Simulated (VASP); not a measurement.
# A VASP study of CaCuC (PBEsol): structure first, properties next, part 4 of 5

Aim: relax CaCuC, then compute properties on the relaxed cell. The cell is invented: it takes the structure of a Materials Project entry for CaCuSi (space group 187 there), with some of its atoms replaced by other elements, volume scaled by an estimate. It may not be a known or stable phase.

VASP 6.6.1; PBEsol; plane waves and PAW (Cu, Ca_sv, C); invented cell.

Still holding for the runs below: This run has no spin polarisation. Its electron count is odd, so without a moment it is a metal by construction. The k-mesh is coarse for a metal.

So far. Step 6 (Total and projected DOS (PBEsol)): The finer mesh and the other smearing move the Fermi level by -0.21 eV from the 7×7×6 run, one measure of the sampling error in the zero of the bands above. Step 7 (Volume scan with PBEsol, volume scale 0.94): The pressure here is 8.03 GPa.

## 8. Volume scan with PBEsol, volume scale 0.96

Input file INCAR:

```
SYSTEM = CaCuC
PREC = Accurate
ENCUT = 520
EDIFF = 1E-06
NELM = 100
ISMEAR = -1
SIGMA = 0.05
LREAL = .FALSE.
ALGO = Normal
GGA = PS
NBANDS = 18
LORBIT = 11
LWAVE = .FALSE.
LCHARG = .FALSE.
ISIF = 2
```

Input file POSCAR:

```
CaCuC
1.0
    3.4132913897     -0.0000000757      0.0000000000
   -1.7066453518      2.9559971150      0.0000000000
    0.0000000000      0.0000000000      3.9749746875
Cu Ca C
1 1 1
Direct
    0.6666666700      0.3333333300      0.5000000000
    0.0000000000      0.0000000000      0.0000000000
    0.3333333300      0.6666666700      0.5000000000
```

Input file KPOINTS:

```
Automatic mesh
0
Gamma
7 7 6
0 0 0
```

PAW data sets: Cu, Ca_sv and C (PBE family, release 64).

On the command line:

```console
mpirun -np 1 vasp_std
```

The program printed:

```text
[... set-up lines as in an earlier step ...]
 entering main loop
       N       E                     dE             d eps       ncg     rms          rms(c)
DAV:   1     0.188139387668E+03    0.18814E+03   -0.12399E+04  1152   0.179E+03
DAV:   2    -0.696871159223E+01   -0.19511E+03   -0.18997E+03  1182   0.370E+02
DAV:   3    -0.196085271588E+02   -0.12640E+02   -0.12306E+02  1714   0.974E+01
DAV:   4    -0.201385866656E+02   -0.53006E+00   -0.52716E+00  1720   0.179E+01
DAV:   5    -0.201778409448E+02   -0.39254E-01   -0.39240E-01  1868   0.392E+00    0.209E+01
DAV:   6    -0.247601104117E+02   -0.45823E+01   -0.19127E+02  1494   0.270E+02    0.173E+01
DAV:   7    -0.156650624275E+02    0.90950E+01   -0.25577E+01  1304   0.106E+02    0.589E+00
DAV:   8    -0.151176173717E+02    0.54745E+00   -0.50137E+00  1720   0.445E+01    0.152E+00
DAV:   9    -0.151361823191E+02   -0.18565E-01   -0.59537E-01  1928   0.696E+00    0.359E-01
DAV:  10    -0.151393415452E+02   -0.31592E-02   -0.52718E-02  1836   0.356E+00    0.450E-01
DAV:  11    -0.151352842343E+02    0.40573E-02   -0.21690E-02  1328   0.396E+00    0.114E-01
DAV:  12    -0.151354400382E+02   -0.15580E-03   -0.26155E-03  1936   0.102E+00    0.704E-02
DAV:  13    -0.151353730017E+02    0.67036E-04   -0.10542E-03  1928   0.642E-01    0.317E-02
DAV:  14    -0.151353615715E+02    0.11430E-04   -0.70331E-05  1866   0.159E-01    0.881E-03
DAV:  15    -0.151353604826E+02    0.10889E-05   -0.58849E-06  1624   0.373E-02    0.157E-03
DAV:  16    -0.151353604287E+02    0.53923E-07   -0.11750E-06   916   0.125E-02
   1 F= -.15135360E+02 E0= -.15130361E+02  d E =-.999923E-02
```

Run time: 12 s. Hardware: 1 MPI rank of Intel Xeon 6975P-C (Granite Rapids), shared host; peak memory 0.17 GiB.

Parts of OUTCAR (step 8):

```text
   ENCUT  =  520.0 eV  38.22 Ry    6.18 a.u.   6.35  6.35  7.39*2*pi/ulx,y,z

   NELECT =      25.0000    total number of electrons

 E-fermi :   5.8307

 k-point     1 :       0.0000    0.0000    0.0000
  band No.  band energies     occupation
    ...
      7       0.7834      2.00000
      8       1.5221      2.00000
      9       2.2592      2.00000
     10       2.2592      2.00000
     11       4.4000      2.00000
     12       7.0558      0.00000
     13       7.1871      0.00000
     14       7.1871      0.00000
     15       9.4562      0.00000
     16      10.7529      0.00000
    ...

  Total        1.4037444      1.4037445      0.9981952      0.0000001      0.0000000      0.0000000
  in kB       56.0772746     56.0772755     39.8762519      0.0000053      0.0000000      0.0000000
  external PRESSURE =      50.6769340 kB  Pullay stress =       0.0000000 kB

 POSITION                                       TOTAL-FORCE (eV/Angst)
 -----------------------------------------------------------------------------------
      1.70665      0.98533      1.98749         0.000000     -0.000000      0.000000
      0.00000      0.00000      0.00000         0.000000      0.000000      0.000000
      0.00000      1.97066      1.98749        -0.000000      0.000000      0.000000
 -----------------------------------------------------------------------------------
    total drift:                               -0.000001      0.000001      0.000000

  FREE ENERGIE OF THE ION-ELECTRON SYSTEM (eV)
  ---------------------------------------------------
  free  energy   TOTEN  =       -15.1353604287 eV

  energy  without entropy=      -15.1253611938  energy(sigma->0) =      -15.13036081

[... 4 parts as in an earlier step ...]

[... 12 further parts left out ...]
```

Numbers from this step:

| Item | Value |
| --- | --- |
| free energy (TOTEN) | -15.14 eV |
| energy at zero smearing | -15.13 eV |
| Fermi energy | 5.831 eV |
| pressure | 5.068 GPa |

The pressure falls from 8.03 to 5.07 GPa.

The run ends at a pressure of 5.07 GPa.

## 9. Volume scan with PBEsol, volume scale 0.98

INCAR is that of step 8.

Input file POSCAR:

```
CaCuC
1.0
    3.4368320742     -0.0000000762      0.0000000000
   -1.7184156916      2.9763839462      0.0000000000
    0.0000000000      0.0000000000      4.0023891724
Cu Ca C
1 1 1
Direct
    0.6666666700      0.3333333300      0.5000000000
    0.0000000000      0.0000000000      0.0000000000
    0.3333333300      0.6666666700      0.5000000000
```

KPOINTS is that of step 8.

On the command line:

```console
mpirun -np 1 vasp_std
```

The program printed:

```text
[... set-up lines as in an earlier step ...]
 entering main loop
       N       E                     dE             d eps       ncg     rms          rms(c)
DAV:   1     0.184482582116E+03    0.18448E+03   -0.12122E+04  1152   0.176E+03
DAV:   2    -0.683636512605E+01   -0.19132E+03   -0.18632E+03  1174   0.365E+02
DAV:   3    -0.194519145407E+02   -0.12616E+02   -0.12287E+02  1696   0.970E+01
DAV:   4    -0.200988174409E+02   -0.64690E+00   -0.64352E+00  1786   0.190E+01
[...]
DAV:  13    -0.151552054006E+02    0.52723E-04   -0.10147E-03  1952   0.607E-01    0.334E-02
DAV:  14    -0.151551919888E+02    0.13412E-04   -0.74430E-05  1848   0.170E-01    0.882E-03
DAV:  15    -0.151551910743E+02    0.91456E-06   -0.64972E-06  1720   0.355E-02
   1 F= -.15155191E+02 E0= -.15149931E+02  d E =-.105192E-01
```

Wall time 12 s (1 MPI rank); peak memory 0.17 GiB.

OUTCAR, selected parts (step 9):

```text
  Total        0.6697748      0.6697748      0.4690601      0.0000001     -0.0000000      0.0000000
  in kB       26.2103492     26.2103496     18.3557648      0.0000025     -0.0000000      0.0000000
  external PRESSURE =      23.5921545 kB  Pullay stress =       0.0000000 kB

 POSITION                                       TOTAL-FORCE (eV/Angst)
 -----------------------------------------------------------------------------------
      1.71842      0.99213      2.00119         0.000000      0.000000      0.000000
      0.00000      0.00000      0.00000        -0.000000      0.000000      0.000000
      0.00000      1.98426      2.00119        -0.000000     -0.000000      0.000000
 -----------------------------------------------------------------------------------
    total drift:                               -0.000002      0.000002      0.000000

  FREE ENERGIE OF THE ION-ELECTRON SYSTEM (eV)
  ---------------------------------------------------
  free  energy   TOTEN  =       -15.1551910743 eV

  energy  without entropy=      -15.1446719011  energy(sigma->0) =      -15.14993149

[... 1 part as in an earlier step ...]

[... 2 further parts left out ...]
[key lines of the parts left out:]
E-fermi :   5.6509
```

The pressure falls from 5.07 to 2.36 GPa.

The run ends at a pressure of 2.36 GPa.

## 10. Volume scan with PBEsol, volume scale 1

INCAR is that of step 9.

Input file POSCAR:

```
CaCuC
1.0
    3.4600546170     -0.0000000767      0.0000000000
   -1.7300269607      2.9964952586      0.0000000000
    0.0000000000      0.0000000000      4.0294331628
Cu Ca C
1 1 1
Direct
    0.6666666700      0.3333333300      0.5000000000
    0.0000000000      0.0000000000      0.0000000000
    0.3333333300      0.6666666700      0.5000000000
```

KPOINTS is that of step 9.

On the command line:

```console
mpirun -np 1 vasp_std
```

The program printed:

```text
[... set-up lines as in an earlier step ...]
 entering main loop
       N       E                     dE             d eps       ncg     rms          rms(c)
[... 15 cycles as in an earlier step ...]
   1 F= -.15161920E+02 E0= -.15156398E+02  d E =-.110448E-01
```

The job ended after 12 s (1 MPI rank; peak memory 0.18 GiB).

OUTCAR, selected parts (step 10):

```text
[... 6 parts as in an earlier step ...]

[... 1 further part left out ...]
[key lines of the parts left out:]
E-fermi :   5.4778
```

The pressure falls from 2.36 to -0.08 GPa, so it vanishes between these two volumes.

## 11. Volume scan with PBEsol, volume scale 1.02

INCAR is that of step 10.

Input file POSCAR:

```
CaCuC
1.0
    3.4829695538     -0.0000000772      0.0000000000
   -1.7414844268      3.0163401764      0.0000000000
    0.0000000000      0.0000000000      4.0561189283
Cu Ca C
1 1 1
Direct
    0.6666666700      0.3333333300      0.5000000000
    0.0000000000      0.0000000000      0.0000000000
    0.3333333300      0.6666666700      0.5000000000
```

KPOINTS is that of step 10.

On the command line:

```console
mpirun -np 1 vasp_std
```

The program printed:

```text
[... set-up lines as in an earlier step ...]
 entering main loop
       N       E                     dE             d eps       ncg     rms          rms(c)
DAV:   1     0.182625681960E+03    0.18263E+03   -0.12172E+04  1160   0.172E+03
DAV:   2    -0.690771681676E+01   -0.18953E+03   -0.18514E+03  1176   0.365E+02
DAV:   3    -0.192940231019E+02   -0.12386E+02   -0.11934E+02  1708   0.941E+01
DAV:   4    -0.199437821850E+02   -0.64976E+00   -0.64598E+00  1746   0.187E+01
[...]
DAV:  13    -0.151569435237E+02    0.51876E-04   -0.98010E-04  1988   0.578E-01    0.334E-02
DAV:  14    -0.151569298649E+02    0.13659E-04   -0.76287E-05  1808   0.183E-01    0.803E-03
DAV:  15    -0.151569294362E+02    0.42875E-06   -0.60749E-06  1920   0.271E-02
   1 F= -.15156929E+02 E0= -.15151142E+02  d E =-.115739E-01
```

Elapsed: 12 s, on 1 MPI rank; peak memory 0.17 GiB.

From OUTCAR (step 11):

```text
  Total       -0.6234669     -0.6234669     -0.4599683     -0.0000001     -0.0000000     -0.0000000
  in kB      -23.4413872    -23.4413876    -17.2940936     -0.0000022     -0.0000000     -0.0000000
  external PRESSURE =     -21.3922895 kB  Pullay stress =       0.0000000 kB

 POSITION                                       TOTAL-FORCE (eV/Angst)
 -----------------------------------------------------------------------------------
      1.74148      1.00545      2.02806        -0.000000      0.000000      0.000000
      0.00000      0.00000      0.00000         0.000000      0.000000      0.000000
      0.00000      2.01089      2.02806        -0.000000     -0.000000      0.000000
 -----------------------------------------------------------------------------------
    total drift:                               -0.000002      0.000002      0.000000

  FREE ENERGIE OF THE ION-ELECTRON SYSTEM (eV)
  ---------------------------------------------------
  free  energy   TOTEN  =       -15.1569294362 eV

  energy  without entropy=      -15.1453555510  energy(sigma->0) =      -15.15114249

[... 1 part as in an earlier step ...]

[... 2 further parts left out ...]
[key lines of the parts left out:]
E-fermi :   5.3105
```

The pressure falls from -0.08 to -2.14 GPa.

The run ends at a pressure of -2.14 GPa.

## 12. Volume scan with PBEsol, volume scale 1.04

INCAR is that of step 11.

Input file POSCAR:

```
CaCuC
1.0
    3.5055868729     -0.0000000777      0.0000000000
   -1.7527930841      3.0359273498      0.0000000000
    0.0000000000      0.0000000000      4.0824581010
Cu Ca C
1 1 1
Direct
    0.6666666700      0.3333333300      0.5000000000
    0.0000000000      0.0000000000      0.0000000000
    0.3333333300      0.6666666700      0.5000000000
```

KPOINTS is that of step 11.

On the command line:

```console
mpirun -np 1 vasp_std
```

The program printed:

```text
[... set-up lines as in an earlier step ...]
 entering main loop
       N       E                     dE             d eps       ncg     rms          rms(c)
DAV:   1     0.177667016532E+03    0.17767E+03   -0.12144E+04  1152   0.173E+03
DAV:   2    -0.651983485270E+01   -0.18419E+03   -0.17937E+03  1168   0.357E+02
DAV:   3    -0.192919844761E+02   -0.12772E+02   -0.12405E+02  1790   0.952E+01
DAV:   4    -0.198610971478E+02   -0.56911E+00   -0.56699E+00  1742   0.178E+01
[...]
DAV:  13    -0.151414003146E+02    0.67270E-04   -0.10078E-03  1942   0.598E-01    0.327E-02
DAV:  14    -0.151413874219E+02    0.12893E-04   -0.76576E-05  1748   0.192E-01    0.770E-03
DAV:  15    -0.151413872887E+02    0.13323E-06   -0.59910E-06  1808   0.207E-02
   1 F= -.15141387E+02 E0= -.15135340E+02  d E =-.120949E-01
```

It took 12 s on 1 MPI rank; peak memory 0.18 GiB.

Parts of OUTCAR (step 12):

```text
  Total       -1.2093070     -1.2093070     -0.8836041     -0.0000001     -0.0000000      0.0000000
  in kB      -44.5936784    -44.5936791    -32.5832536     -0.0000042     -0.0000000      0.0000000
  external PRESSURE =     -40.5902037 kB  Pullay stress =       0.0000000 kB

 POSITION                                       TOTAL-FORCE (eV/Angst)
 -----------------------------------------------------------------------------------
      1.75279      1.01198      2.04123        -0.000000     -0.000000      0.000000
      0.00000      0.00000      0.00000        -0.000000     -0.000000      0.000000
      0.00000      2.02395      2.04123         0.000000      0.000000      0.000000
 -----------------------------------------------------------------------------------
    total drift:                               -0.000000      0.000001      0.000000

  FREE ENERGIE OF THE ION-ELECTRON SYSTEM (eV)
  ---------------------------------------------------
  free  energy   TOTEN  =       -15.1413872887 eV

  energy  without entropy=      -15.1292923664  energy(sigma->0) =      -15.13533983

[... 1 part as in an earlier step ...]

[... 2 further parts left out ...]
[key lines of the parts left out:]
E-fermi :   5.1491
```

The pressure falls from -2.14 to -4.06 GPa.

The run ends at a pressure of -4.06 GPa.

## 13. Volume scan with PBEsol, volume scale 1.06

INCAR is that of step 12.

Input file POSCAR:

```
CaCuC
1.0
    3.5279160538     -0.0000000782      0.0000000000
   -1.7639576723      3.0552649880      0.0000000000
    0.0000000000      0.0000000000      4.1084617199
Cu Ca C
1 1 1
Direct
    0.6666666700      0.3333333300      0.5000000000
    0.0000000000      0.0000000000      0.0000000000
    0.3333333300      0.6666666700      0.5000000000
```

KPOINTS is that of step 12.

On the command line:

```console
mpirun -np 1 vasp_std
```

The program printed:

```text
[... set-up lines as in an earlier step ...]
 entering main loop
       N       E                     dE             d eps       ncg     rms          rms(c)
DAV:   1     0.178851876809E+03    0.17885E+03   -0.12070E+04  1160   0.170E+03
DAV:   2    -0.707158372964E+01   -0.18592E+03   -0.18152E+03  1198   0.357E+02
DAV:   3    -0.192071487682E+02   -0.12136E+02   -0.11731E+02  1710   0.932E+01
DAV:   4    -0.197672893471E+02   -0.56014E+00   -0.55781E+00  1820   0.177E+01
[...]
DAV:  13    -0.151164341166E+02    0.80544E-04   -0.10787E-03  1902   0.629E-01    0.335E-02
DAV:  14    -0.151164211775E+02    0.12939E-04   -0.86303E-05  1716   0.211E-01    0.833E-03
DAV:  15    -0.151164212509E+02   -0.73426E-07   -0.70295E-06  1752   0.209E-02
   1 F= -.15116421E+02 E0= -.15110126E+02  d E =-.125899E-01
```

It took 12 s on 1 MPI rank; peak memory 0.18 GiB.

From OUTCAR (step 13):

```text
  Total       -1.7559004     -1.7559004     -1.2824513     -0.0000002     -0.0000000      0.0000000
  in kB      -63.5278410    -63.5278420    -46.3986226     -0.0000060     -0.0000000      0.0000000
  external PRESSURE =     -57.8181018 kB  Pullay stress =       0.0000000 kB

 POSITION                                       TOTAL-FORCE (eV/Angst)
 -----------------------------------------------------------------------------------
      1.76396      1.01842      2.05423        -0.000000      0.000000      0.000000
      0.00000      0.00000      0.00000         0.000000      0.000000      0.000000
      0.00000      2.03684      2.05423         0.000000     -0.000000      0.000000
 -----------------------------------------------------------------------------------
    total drift:                                0.000000      0.000000      0.000000

  FREE ENERGIE OF THE ION-ELECTRON SYSTEM (eV)
  ---------------------------------------------------
  free  energy   TOTEN  =       -15.1164212509 eV

  energy  without entropy=      -15.1038313168  energy(sigma->0) =      -15.11012628

[... 1 part as in an earlier step ...]

[... 2 further parts left out ...]
[key lines of the parts left out:]
E-fermi :   4.9929
```

The pressure falls from -4.06 to -5.78 GPa.

The run ends at a pressure of -5.78 GPa.

## 14. Fit for PBEsol

This step: Birch-Murnaghan fit, PBEsol; plane waves and PAW; invented cell (VASP 6.6.1).

No new run; the numbers come from the runs before.

Numbers from this step:

```yaml
pressure_derivative_of_the_bulk_modulus: 4.440
r_m_s_error_of_the_fit: 2.29e-6 eV/atom
minimum_inside_the_sampled_range: yes
bulk_modulus: 112.0 GPa
equilibrium_volume_of_the_fit: 13.94 Å³/atom
```

The energy above the fitted minimum by volume:

| volume (Å³/atom) | energy above the fitted minimum (eV/atom) |
| --- | --- |
| 13.090 | 0.0201 |
| 13.369 | 0.00868 |
| 13.647 | 0.00216 |
| 13.926 | 1.9e-6 |
| 14.204 | 0.00175 |
| 14.483 | 0.00702 |
| 14.761 | 0.0154 |

The fitted volume lies +0.07 % from the relaxed one.

## 15. Volume scan with PBEsol, volume scale 0.94 (run 2)

This step: PBEsol; plane waves and PAW (Cu, Ca_sv, C); invented cell (VASP 6.6.1).

INCAR is that of step 13.

Input file POSCAR:

```
CaCuC
1.0
    3.3894214382     -0.0000000751      0.0000000000
   -1.6947103784      2.9353251302      0.0000000000
    0.0000000000      0.0000000000      3.9471767523
Cu Ca C
1 1 1
Direct
    0.6666666700      0.3333333300      0.5000000000
    0.0000000000      0.0000000000      0.0000000000
    0.3333333300      0.6666666700      0.5000000000
```

KPOINTS is that of step 13.

On the command line:

```console
mpirun -np 1 vasp_std
```

The program printed:

```text
[... set-up lines as in an earlier step ...]
 entering main loop
       N       E                     dE             d eps       ncg     rms          rms(c)
[... 16 cycles as in an earlier step ...]
   1 F= -.15100964E+02 E0= -.15096223E+02  d E =-.948221E-02
```

The job ended after 12 s (1 MPI rank; peak memory 0.17 GiB).

From OUTCAR (step 15):

```text
[... 6 parts as in an earlier step ...]

[... 1 further part left out ...]
[key lines of the parts left out:]
E-fermi :   6.0174
```

The pressure here is 8.03 GPa.

The run ends at a pressure of 8.03 GPa.

## 16. Volume scan with PBEsol, volume scale 0.96 (run 2)

INCAR is that of step 15.

Input file POSCAR:

```
CaCuC
1.0
    3.4132913897     -0.0000000757      0.0000000000
   -1.7066453518      2.9559971150      0.0000000000
    0.0000000000      0.0000000000      3.9749746875
Cu Ca C
1 1 1
Direct
    0.6666666700      0.3333333300      0.5000000000
    0.0000000000      0.0000000000      0.0000000000
    0.3333333300      0.6666666700      0.5000000000
```

KPOINTS is that of step 15.

On the command line:

```console
mpirun -np 1 vasp_std
```

The program printed:

```text
[... set-up lines as in an earlier step ...]
 entering main loop
       N       E                     dE             d eps       ncg     rms          rms(c)
[... 16 cycles as in an earlier step ...]
   1 F= -.15135360E+02 E0= -.15130361E+02  d E =-.999923E-02
```

The job ended after 12 s (1 MPI rank; peak memory 0.17 GiB).

From OUTCAR (step 16):

```text
[... 6 parts as in an earlier step ...]

[... 1 further part left out ...]
[key lines of the parts left out:]
E-fermi :   5.8307
```

The pressure falls from 8.03 to 5.07 GPa.

The run ends at a pressure of 5.07 GPa.

## 17. Volume scan with PBEsol, volume scale 0.98 (run 2)

INCAR is that of step 16.

Input file POSCAR:

```
CaCuC
1.0
    3.4368320742     -0.0000000762      0.0000000000
   -1.7184156916      2.9763839462      0.0000000000
    0.0000000000      0.0000000000      4.0023891724
Cu Ca C
1 1 1
Direct
    0.6666666700      0.3333333300      0.5000000000
    0.0000000000      0.0000000000      0.0000000000
    0.3333333300      0.6666666700      0.5000000000
```

KPOINTS is that of step 16.

On the command line:

```console
mpirun -np 1 vasp_std
```

The program printed:

```text
[... set-up lines as in an earlier step ...]
 entering main loop
       N       E                     dE             d eps       ncg     rms          rms(c)
[... 15 cycles as in an earlier step ...]
   1 F= -.15155191E+02 E0= -.15149931E+02  d E =-.105192E-01
```

Wall time 12 s (1 MPI rank); peak memory 0.17 GiB.

Parts of OUTCAR (step 17):

```text
[... 6 parts as in an earlier step ...]

[... 1 further part left out ...]
[key lines of the parts left out:]
E-fermi :   5.6509
```

The pressure falls from 5.07 to 2.36 GPa.

The run ends at a pressure of 2.36 GPa.

(Part 4 of 5 ends here.)

[Lines on the potential files, build, host, timing and source positions are cut from VASP's logs without a mark.]

[Logs are printed without paths, hosts, clocks, repeated set-up lines and the standing remarks that a program may print on its own settings, such as how far it seeks lower states.]

[Hosts, paths, dates, database ids (printed as entryN), source tags and the programs' standing remarks are cut or masked in the printed files.]

[A measured line is paired with the nearest computed mode of its activity, which favours agreement.]

[In band tables of VASP the shares of atoms and orbitals are scaled to a sum of 1 inside the atoms' spheres.]
